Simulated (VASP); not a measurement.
# BaSn (Cmcm) in VASP: notebook

BaSn is run at these levels: r2SCAN; tasks: single point.

Everything below comes from runs of VASP 6.6.1. Logs are shortened: lines on timing, memory, paths and dates and some standing lists are left out, and cuts for length are marked.

## 1. The cell of the first run

The structure is orthorhombic, space group Cmcm (No. 63). Conventional cell: a = 5.363 Å, b = 12.653 Å, c = 4.714 Å, α = 90.00°, β = 90.00°, γ = 90.00°. Ba (site symmetry m2m) has 7 Sn at 3.66 to 3.75 Å and 8 Ba at 4.15 to 4.71 Å within 4.8 Å. Within 3.9 Å of Sn (site symmetry m2m) lie 2 Sn at 2.99 Å and 7 Ba at 3.66 to 3.75 Å.

## 2. Single point, r2SCAN

Input file POSCAR:

```
BaSn
1.0
    2.6817007300     -6.3263159000      0.0000000000
    2.6817007300      6.3263159000      0.0000000000
    0.0000000000      0.0000000000      4.7141557100
Ba Sn
2 2
Direct
    0.8651978400      0.1348021600      0.2500000000
    0.1348021600      0.8651978400      0.7500000000
    0.5724584400      0.4275415600      0.2500000000
    0.4275415600      0.5724584400      0.7500000000
```

Input file INCAR.step1:

```
SYSTEM = BaSn
PREC = Accurate ; ENCUT = 520
ISMEAR = -1 ; SIGMA = 0.1
LREAL = .False. ; LASPH = .True.
NELM = 60 ; NBANDS = 32
GGA = PE ; ALGO = Normal
EDIFF = 1E-4 ; LWAVE = .True.
LCHARG = .False.
```

Input file INCAR.step2:

```
SYSTEM = BaSn
PREC = Accurate ; ENCUT = 520
EDIFF = 1E-6 ; ISMEAR = -1
SIGMA = 0.1 ; LREAL = .False.
LASPH = .True. ; NELM = 60
ALGO = Normal ; ISIF = 2
LWAVE = .False. ; LCHARG = .False.
METAGGA = R2SCAN ; LMIXTAU = .True.
NBANDS = 32 ; ISTART = 1
```

Input file KPOINTS:

```
regular mesh
0
Gamma
  7 7 7
  0 0 0
```

Potentials or basis: VASP PAW PBE potentials, release 64 (Ba_sv, Sn_d).

Command:

```
cat potpaw_PBE.64/Ba_sv/POTCAR potpaw_PBE.64/Sn_d/POTCAR > POTCAR
cp INCAR.step1 INCAR
mpirun -np 1 vasp_std > vasp.out
cp INCAR.step2 INCAR
mpirun -np 1 vasp_std > vasp.out
```

OUTCAR:

```text
SYSTEM = BaSn
   PREC = Accurate
   ENCUT = 520
   EDIFF = 1E-6
   ISMEAR = -1
   LREAL = .False.
   LASPH = .True.
   NELM = 60
   ISIF = 2
   METAGGA = R2SCAN
   ISTART = 1

 ion  position               nearest neighbor table
   1  0.865  0.135  0.250-   4 3.66   4 3.66   4 3.66   4 3.66   3 3.70   3 3.75   3 3.75   2 4.15
                             2 4.15   2 4.61   2 4.61   2 4.61   2 4.61
   2  0.135  0.865  0.750-   3 3.66   3 3.66   3 3.66   3 3.66   4 3.70   4 3.75   4 3.75   1 4.15
                             1 4.15   1 4.61   1 4.61   1 4.61   1 4.61
   3  0.572  0.428  0.250-   4 2.99   4 2.99   2 3.66   2 3.66   2 3.66   2 3.66   1 3.70   1 3.75
                             1 3.75
   4  0.428  0.572  0.750-   3 2.99   3 2.99   1 3.66   1 3.66   1 3.66   1 3.66   2 3.70   2 3.75
                             2 3.75

  LATTYP: Found a base centered orthorhombic cell.
 ALAT       =     5.3634014600
 B/A-ratio  =     2.3590685677
 C/A-ratio  =     0.8789488807

  Lattice vectors:

 A1 = (   2.6817007300,  -6.3263159000,   0.0000000000)
 A2 = (   2.6817007300,   6.3263159000,   0.0000000000)
 A3 = (   0.0000000000,   0.0000000000,   4.7141557100)

Analysis of symmetry for initial positions (statically):
=====================================================================
 Subroutine PRICEL returns:
 Original cell was already a primitive cell.

 Routine SETGRP: Setting up the symmetry group for a
 base centered orthorhombic supercell.

 Subroutine GETGRP returns: Found  8 space group operations
 (whereof  4 operations were pure point group operations)
 out of a pool of  8 trial point group operations.

The static configuration has the point symmetry C_2h.
 The point group associated with its full space group is D_2h.

Analysis of symmetry for dynamics (positions and initial velocities):
=====================================================================
 Subroutine PRICEL returns:
 Original cell was already a primitive cell.

 Routine SETGRP: Setting up the symmetry group for a
 base centered orthorhombic supercell.

 Subroutine GETGRP returns: Found  8 space group operations
 (whereof  4 operations were pure point group operations)
 out of a pool of  8 trial point group operations.

The dynamic configuration has the point symmetry C_2h.
 The point group associated with its full space group is D_2h.

 Subroutine INISYM returns: Found  8 space group operations
 (whereof  4 operations are pure point group operations),
 and found     1 'primitive' translations

----------------------------------------------------------------------------------------

                                     Primitive cell

  volume of cell :     159.9540

  direct lattice vectors                    reciprocal lattice vectors
     2.681700730 -6.326315900  0.000000000     0.186448844 -0.079034940  0.000000000
     2.681700730  6.326315900  0.000000000     0.186448844  0.079034940  0.000000000
     0.000000000  0.000000000  4.714155710     0.000000000  0.000000000  0.212127062

  length of vectors
     6.871229269  6.871229269  4.714155710     0.202508501  0.202508501  0.212127062

  position of ions in fractional coordinates (direct lattice)
     0.865197840  0.134802160  0.250000000
     0.134802160  0.865197840  0.750000000
     0.572458440  0.427541560  0.250000000
     0.427541560  0.572458440  0.750000000

  ion indices of the primitive-cell ions
   primitive index   ion index
                 1           1
                 2           2
                 3           3
                 4           4

----------------------------------------------------------------------------------------

 KPOINTS: regular mesh

Automatic generation of k-mesh.
 Grid dimensions read from file:
 generate k-points for:    7    7    7

 Generating k-lattice:

  Cartesian coordinates                     Fractional coordinates (reciprocal lattice)
     0.026635549 -0.011290706  0.000000000     0.142857143  0.000000000  0.000000000
     0.026635549  0.011290706  0.000000000     0.000000000  0.142857143  0.000000000
     0.000000000  0.000000000  0.030303866     0.000000000  0.000000000  0.142857143

  Length of vectors
     0.028929786  0.028929786  0.030303866

  Shift w.r.t. Gamma in fractional coordinates (k-lattice)
     0.000000000  0.000000000  0.000000000

 Subroutine IBZKPT returns following result:
 ===========================================

 Found     64 irreducible k-points:

 Following reciprocal coordinates:
            Coordinates               Weight
  0.000000  0.000000  0.000000      1.000000
  0.142857  0.000000  0.000000      4.000000
  0.285714  0.000000  0.000000      4.000000
  0.428571  0.000000  0.000000      4.000000
  0.142857  0.142857  0.000000      2.000000
  0.285714  0.142857  0.000000      4.000000
[... 16 lines left out ...]
  0.428571  0.142857  0.142857      8.000000
 -0.428571  0.142857  0.142857      8.000000
 [... further k-points ...]
   k-points           NKPTS =     64   k-points in BZ     NKDIM =     64   number of bands    NBANDS=     32
   number of dos      NEDOS =    301   number of ions     NIONS =      4
   total plane-waves  NPLWV = 104976
   dimension x,y,z NGX =    54 NGY =   54 NGZ =   36
   dimension x,y,z NGXF=   108 NGYF=  108 NGZF=   72
   ions per type =               2   2
   NGX,Y,Z   is equivalent  to a cutoff of  13.07, 13.07, 12.70 a.u.
   NGXF,Y,Z  is equivalent  to a cutoff of  26.13, 26.13, 25.39 a.u.
 SYSTEM =  BaSn
   PREC   = accura    normal or accurate (medium, high low for compatibility)
   ISTART =      1    job   : 0-new  1-cont  2-samecut
   ICHARG =      0    charge: 1-file 2-atom 10-const
   ISPIN  =      1    spin polarized calculation?
   LNONCOLLINEAR =      F non collinear calculations
   LSORBIT =      F    spin-orbit coupling
   LASPH  =      T    aspherical Exc in radial PAW
   ENCUT  =  520.0 eV  38.22 Ry    6.18 a.u.  12.78 12.78  8.77*2*pi/ulx,y,z
   NELM   =     60;   NELMIN=  2; NELMDL=  0     # of ELM steps
   EDIFF  = 0.1E-05   stopping-criterion for ELM
   LREAL  =      F    real-space projection
   EDIFFG = 0.1E-04   stopping-criterion for IOM
   NSW    =      0    number of steps for IOM
   IBRION =     -1    ionic relax: 0-MD 1-quasi-New 2-CG
   NFREE  =      0    steps in history (QN), initial steepest desc. (CG)
   ISIF   =      2    stress and relaxation
   ISYM   =      2    0-nonsym 1-usesym 2-fastsym
   POTIM  = 0.5000    time-step for ionic-motion
   TEBEG  =    0.0;   TEEND  =   0.0 temperature during run
   PSTRESS=    0.0 pullay stress
   NELECT =      48.0000    total number of electrons
   NUPDOWN=      -1.0000    fix difference up-down
   EMIN   =  10.00;   EMAX   =-10.00  energy-range for DOS
   EFERMI =   0.00;   METHOD = LEGACY
   ISMEAR =    -1;   SIGMA  =   0.10  broadening in eV -4-tet -1-fermi 0-gaus
   EFERMI_NEDOS =   21; number of points for ismear=-14 and -15
   IALGO  =     38    algorithm
   IMIX   =      4    mixing-type and parameters
     AMIX     =   0.40;   BMIX     =  1.00
     AMIX_MAG =   1.60;   BMIX_MAG =  1.00
  volume/ion in A,a.u.               =      39.99       269.86
  Fermi-wavevector in a.u.,A,eV,Ry     =   1.096033  2.071202 16.344513  1.201288
  Thomas-Fermi vector in A             =   2.232367
   LORBIT       =      0    0 simple, 1 ext, 2 COOP (PROOUT), +10 PAW based schemes
   METAGGA = R2SCAN    functional components
   LHFCALC =     F    Hartree Fock is set to
   AEXX    =    0.0000 exact exchange contribution
   IVDW    =     0    specifies the selected vdW correction
   LEPSILON=     F    determine dielectric tensor
   LRPA    =     F    only Hartree local field effects (RPA)
 non-spin polarized calculation
  energy-cutoff  :      520.00
  volume of cell :      159.95
 maximum number of plane-waves:      4325
 NGX is ok and might be reduce to    54
   NGX = 25   NGY = 25   NGZ = 17

 number of electron      47.9999995 magnetization

 Free energy of the ion-electron system (eV)
  ---------------------------------------------------
  ext. energy  EPLUGINS =         0.00000000
  ---------------------------------------------------
  free energy    TOTEN  =      -105.68724132 eV

  energy without entropy =     -105.64487230  energy(sigma->0) =     -105.66605681

 E-fermi :   4.1890     XC(G=0):  -9.1918

 val. band max:        4.1754450751   @ k =   0.4286   0.4286   0.1429
 cond. band min:       4.2165050626   @ k =  -0.1429   0.1429   0.4286
 fundamental gap:      0.0410599874
 Fermi energy:         4.1890270680

 k-point     1 :       0.0000    0.0000    0.0000
  band No.  band energies     occupation
      1     -25.3588      2.00000
      2     -25.3035      2.00000
      3     -17.6681      2.00000
      4     -17.5673      2.00000
      5     -17.4970      2.00000
      6     -17.4937      2.00000
[... 24 lines left out ...]
     31       7.2091      0.00000
     32       7.5887      0.00000

 k-point     2 :       0.1429    0.0000    0.0000
  band No.  band energies     occupation
      1     -25.3569      2.00000
      2     -25.3048      2.00000
      3     -17.6681      2.00000
      4     -17.5678      2.00000
      5     -17.4968      2.00000
      6     -17.4940      2.00000
[... 24 lines left out ...]
     31       7.6237      0.00000
     32       7.7139      0.00000

 k-point     3 :       0.2857    0.0000    0.0000
  band No.  band energies     occupation
      1     -25.3521      2.00000
      2     -25.3081      2.00000
      3     -17.6680      2.00000
      4     -17.5688      2.00000
      5     -17.4965      2.00000
      6     -17.4948      2.00000
[... 24 lines left out ...]
     31       7.7214      0.00000
     32       8.3710      0.00000

 k-point     4 :       0.4286    0.0000    0.0000
  band No.  band energies     occupation
      1     -25.3477      2.00000
      2     -25.3114      2.00000
      3     -17.6679      2.00000
      4     -17.5696      2.00000
      5     -17.4962      2.00000
      6     -17.4954      2.00000
[... 24 lines left out ...]
     31       7.5612      0.00000
     32       7.6650      0.00000

 k-point     5 :       0.1429    0.1429    0.0000
  band No.  band energies     occupation
      1     -25.3539      2.00000
      2     -25.3063      2.00000
      3     -17.6680      2.00000
      4     -17.5686      2.00000
      5     -17.4964      2.00000
      6     -17.4948      2.00000
[... 584 lines left out ...]
     31       7.7104      0.00000
     32       8.2121      0.00000

 k-point    22 :       0.2857    0.1429    0.1429
  band No.  band energies     occupation
      1     -25.3458      2.00000
      2     -25.3106      2.00000
      3     -17.6644      2.00000
      4     -17.5553      2.00000
      5     -17.5080      2.00000
      6     -17.4938      2.00000
[... 24 lines left out ...]
     31       7.6283      0.00000
     32       8.5041      0.00000

 k-point    23 :       0.4286    0.1429    0.1429
  band No.  band energies     occupation
      1     -25.3428      2.00000
      2     -25.3135      2.00000
      3     -17.6644      2.00000
      4     -17.5556      2.00000
      5     -17.5081      2.00000
      6     -17.4938      2.00000
[... 24 lines left out ...]
     31       7.6342      0.00000
     32       8.2036      0.00000

 k-point    24 :      -0.4286    0.1429    0.1429
  band No.  band energies     occupation
      1     -25.3443      2.00000
      2     -25.3131      2.00000
      3     -17.6643      2.00000
      4     -17.5552      2.00000
      5     -17.5083      2.00000
      6     -17.4936      2.00000
[... 24 lines left out ...]
     31       7.3648      0.00000
     32       8.2396      0.00000

 [... further k-points ...]

------------------------ aborting loop because EDIFF is reached ----------------------------------------

  FORCE on cell =-STRESS in cart. coord.  units (eV):
  Direction    XX          YY          ZZ          XY          YZ          ZX
  --------------------------------------------------------------------------------------
  -------------------------------------------------------------------------------------
  Total        0.2169216      0.2585482      0.1499747      0.0000000     -0.0000000      0.0000000
  in kB        2.1727927      2.5897450      1.5022196      0.0000000     -0.0000000      0.0000000
  external PRESSURE =       2.0882524 kB  Pullay stress =       0.0000000 kB

 VOLUME and BASIS-vectors are now :
 -----------------------------------------------------------------------------
  energy-cutoff  :      520.00
  volume of cell :      159.95
      direct lattice vectors                 reciprocal lattice vectors
     2.681700730 -6.326315900  0.000000000     0.186448844 -0.079034940  0.000000000
     2.681700730  6.326315900  0.000000000     0.186448844  0.079034940  0.000000000
     0.000000000  0.000000000  4.714155710     0.000000000  0.000000000  0.212127062

 POSITION                                       TOTAL-FORCE (eV/Angst)
 -----------------------------------------------------------------------------------
      2.68170     -4.62071      1.17854         0.000000      0.030450      0.000000
      2.68170      4.62071      3.53562         0.000000     -0.030450      0.000000
      2.68170     -0.91679      1.17854         0.000000      0.005759     -0.000000
      2.68170      0.91679      3.53562         0.000000     -0.005759      0.000000
 -----------------------------------------------------------------------------------
    total drift:                               -0.000000      0.000000     -0.000000

  FREE ENERGIE OF THE ION-ELECTRON SYSTEM (eV)
  ---------------------------------------------------
  free  energy   TOTEN  =      -105.6872413230 eV

  energy  without entropy=     -105.6448722986  energy(sigma->0) =     -105.66605681
```

Run time: 30 min. Hardware: 1 thread of Intel Xeon Platinum 8259CL at 2.50GHz (Skylake/Cascade Lake), shared host; peak memory 0.54 GiB.

Results:

| Item | Value |
| --- | --- |
| Free energy | -105.6872 eV |
| Pressure | 0.2 GPa |
| Largest force | 0.030 eV/Å |
| Band gap on the k mesh | zero (bands 24 and 25 overlap by 0.31 eV) |

Forces on the atoms (eV/Å):
```
Ba   0.000  0.030  0.000
Ba   0.000 -0.030  0.000
Sn   0.000  0.006  0.000
Sn   0.000 -0.006  0.000
```

Caveat: the PAW data sets were made with another functional, which shifts forces and pressure a little; spin-orbit coupling is left out, which moves the levels of the heavy elements.

## 3. Single point, r2SCAN

This run uses another cell than the first one, of 40.79 Å³/atom.

Input file POSCAR:

```
BaSn
1.0
    2.6994608600     -6.3682132600      0.0000000000
    2.6994608600      6.3682132600      0.0000000000
    0.0000000000      0.0000000000      4.7453761900
Ba Sn
2 2
Direct
    0.8656447944      0.1343552056      0.2500000000
    0.1343552056      0.8656447944      0.7500000000
    0.5720048543      0.4279951457      0.2500000000
    0.4279951457      0.5720048543      0.7500000000
```

Input file INCAR.step1:

```
PREC     = Accurate       # precision mode
ENCUT    = 520            # plane-wave cutoff, eV
ISMEAR   = -1             # smearing method
SIGMA    = 0.1            # smearing width, eV
LREAL    = F              # projectors in reciprocal space
LASPH    = T              # aspherical terms in the spheres
NELM     = 100            # most SCF steps
NBANDS   = 32             # bands
GGA      = PE             # functional
ALGO     = Normal         # electronic algorithm
EDIFF    = 1E-4           # SCF threshold, eV
LWAVE    = T              # write WAVECAR
LCHARG   = F              # write CHGCAR
```

Input file INCAR.step2:

```
PREC     = Accurate       # precision mode
ENCUT    = 520            # plane-wave cutoff, eV
EDIFF    = 1E-6           # SCF threshold, eV
ISMEAR   = -1             # smearing method
SIGMA    = 0.1            # smearing width, eV
LREAL    = F              # projectors in reciprocal space
LASPH    = T              # aspherical terms in the spheres
NELM     = 100            # most SCF steps
ALGO     = Normal         # electronic algorithm
ISIF     = 2              # what is computed and relaxed
LWAVE    = F              # write WAVECAR
LCHARG   = T              # write CHGCAR
METAGGA  = R2SCAN         # meta-GGA
LMIXTAU  = T            
LELF     = T              # ELF
LVHAR    = T            
NBANDS   = 32             # bands
ISTART   = 1
```

Input file KPOINTS:

```
regular mesh
0
Gamma
  7 7 7
```

Potentials or basis: VASP PAW PBE potentials, release 64 (Ba_sv, Sn_d).

Command:

```
cat potpaw_PBE.64/Ba_sv/POTCAR potpaw_PBE.64/Sn_d/POTCAR > POTCAR
cp INCAR.step1 INCAR
mpirun -np 1 vasp_std > vasp.out
cp INCAR.step2 INCAR
mpirun -np 1 vasp_std > vasp.out
```

It took 34 min on 1 thread of Intel Xeon Platinum 8259CL at 2.50GHz (Skylake/Cascade Lake), shared host; peak memory 0.55 GiB.

Results (log left out):

- Free energy: -105.6857 eV
- Pressure: -0.4 GPa
- Largest force: 0.025 eV/Å
- Band gap on the k mesh: zero (bands 24 and 25 overlap by 0.32 eV)

Forces in eV/Å, atoms in the order of the input:
```
Ba   0.000  0.025  0.000
Ba   0.000 -0.025  0.000
Sn   0.000 -0.009  0.000
Sn   0.000  0.009  0.000
```

Stress tensor (GPa, compression positive):
```
-0.42  0.00  0.00
 0.00 -0.29  0.00
 0.00  0.00 -0.43
```

Levels at points of the mesh, in eV from the Fermi level:
```csv
k point,band 20,band 21,band 22,band 23,band 24,band 25,band 26,band 27,band 28,band 29
"(0.00, 0.00, 0.00)",-5.67,-1.68,-1.66,-1.35,-0.27,0.66,1.21,1.91,1.92,2.78
```

Caveat: the PAW data sets were made with another functional, which shifts forces and pressure a little; spin-orbit coupling is left out, which moves the levels of the heavy elements.

The gap in the log of VASP goes by the Fermi energy; the results here count the filled bands.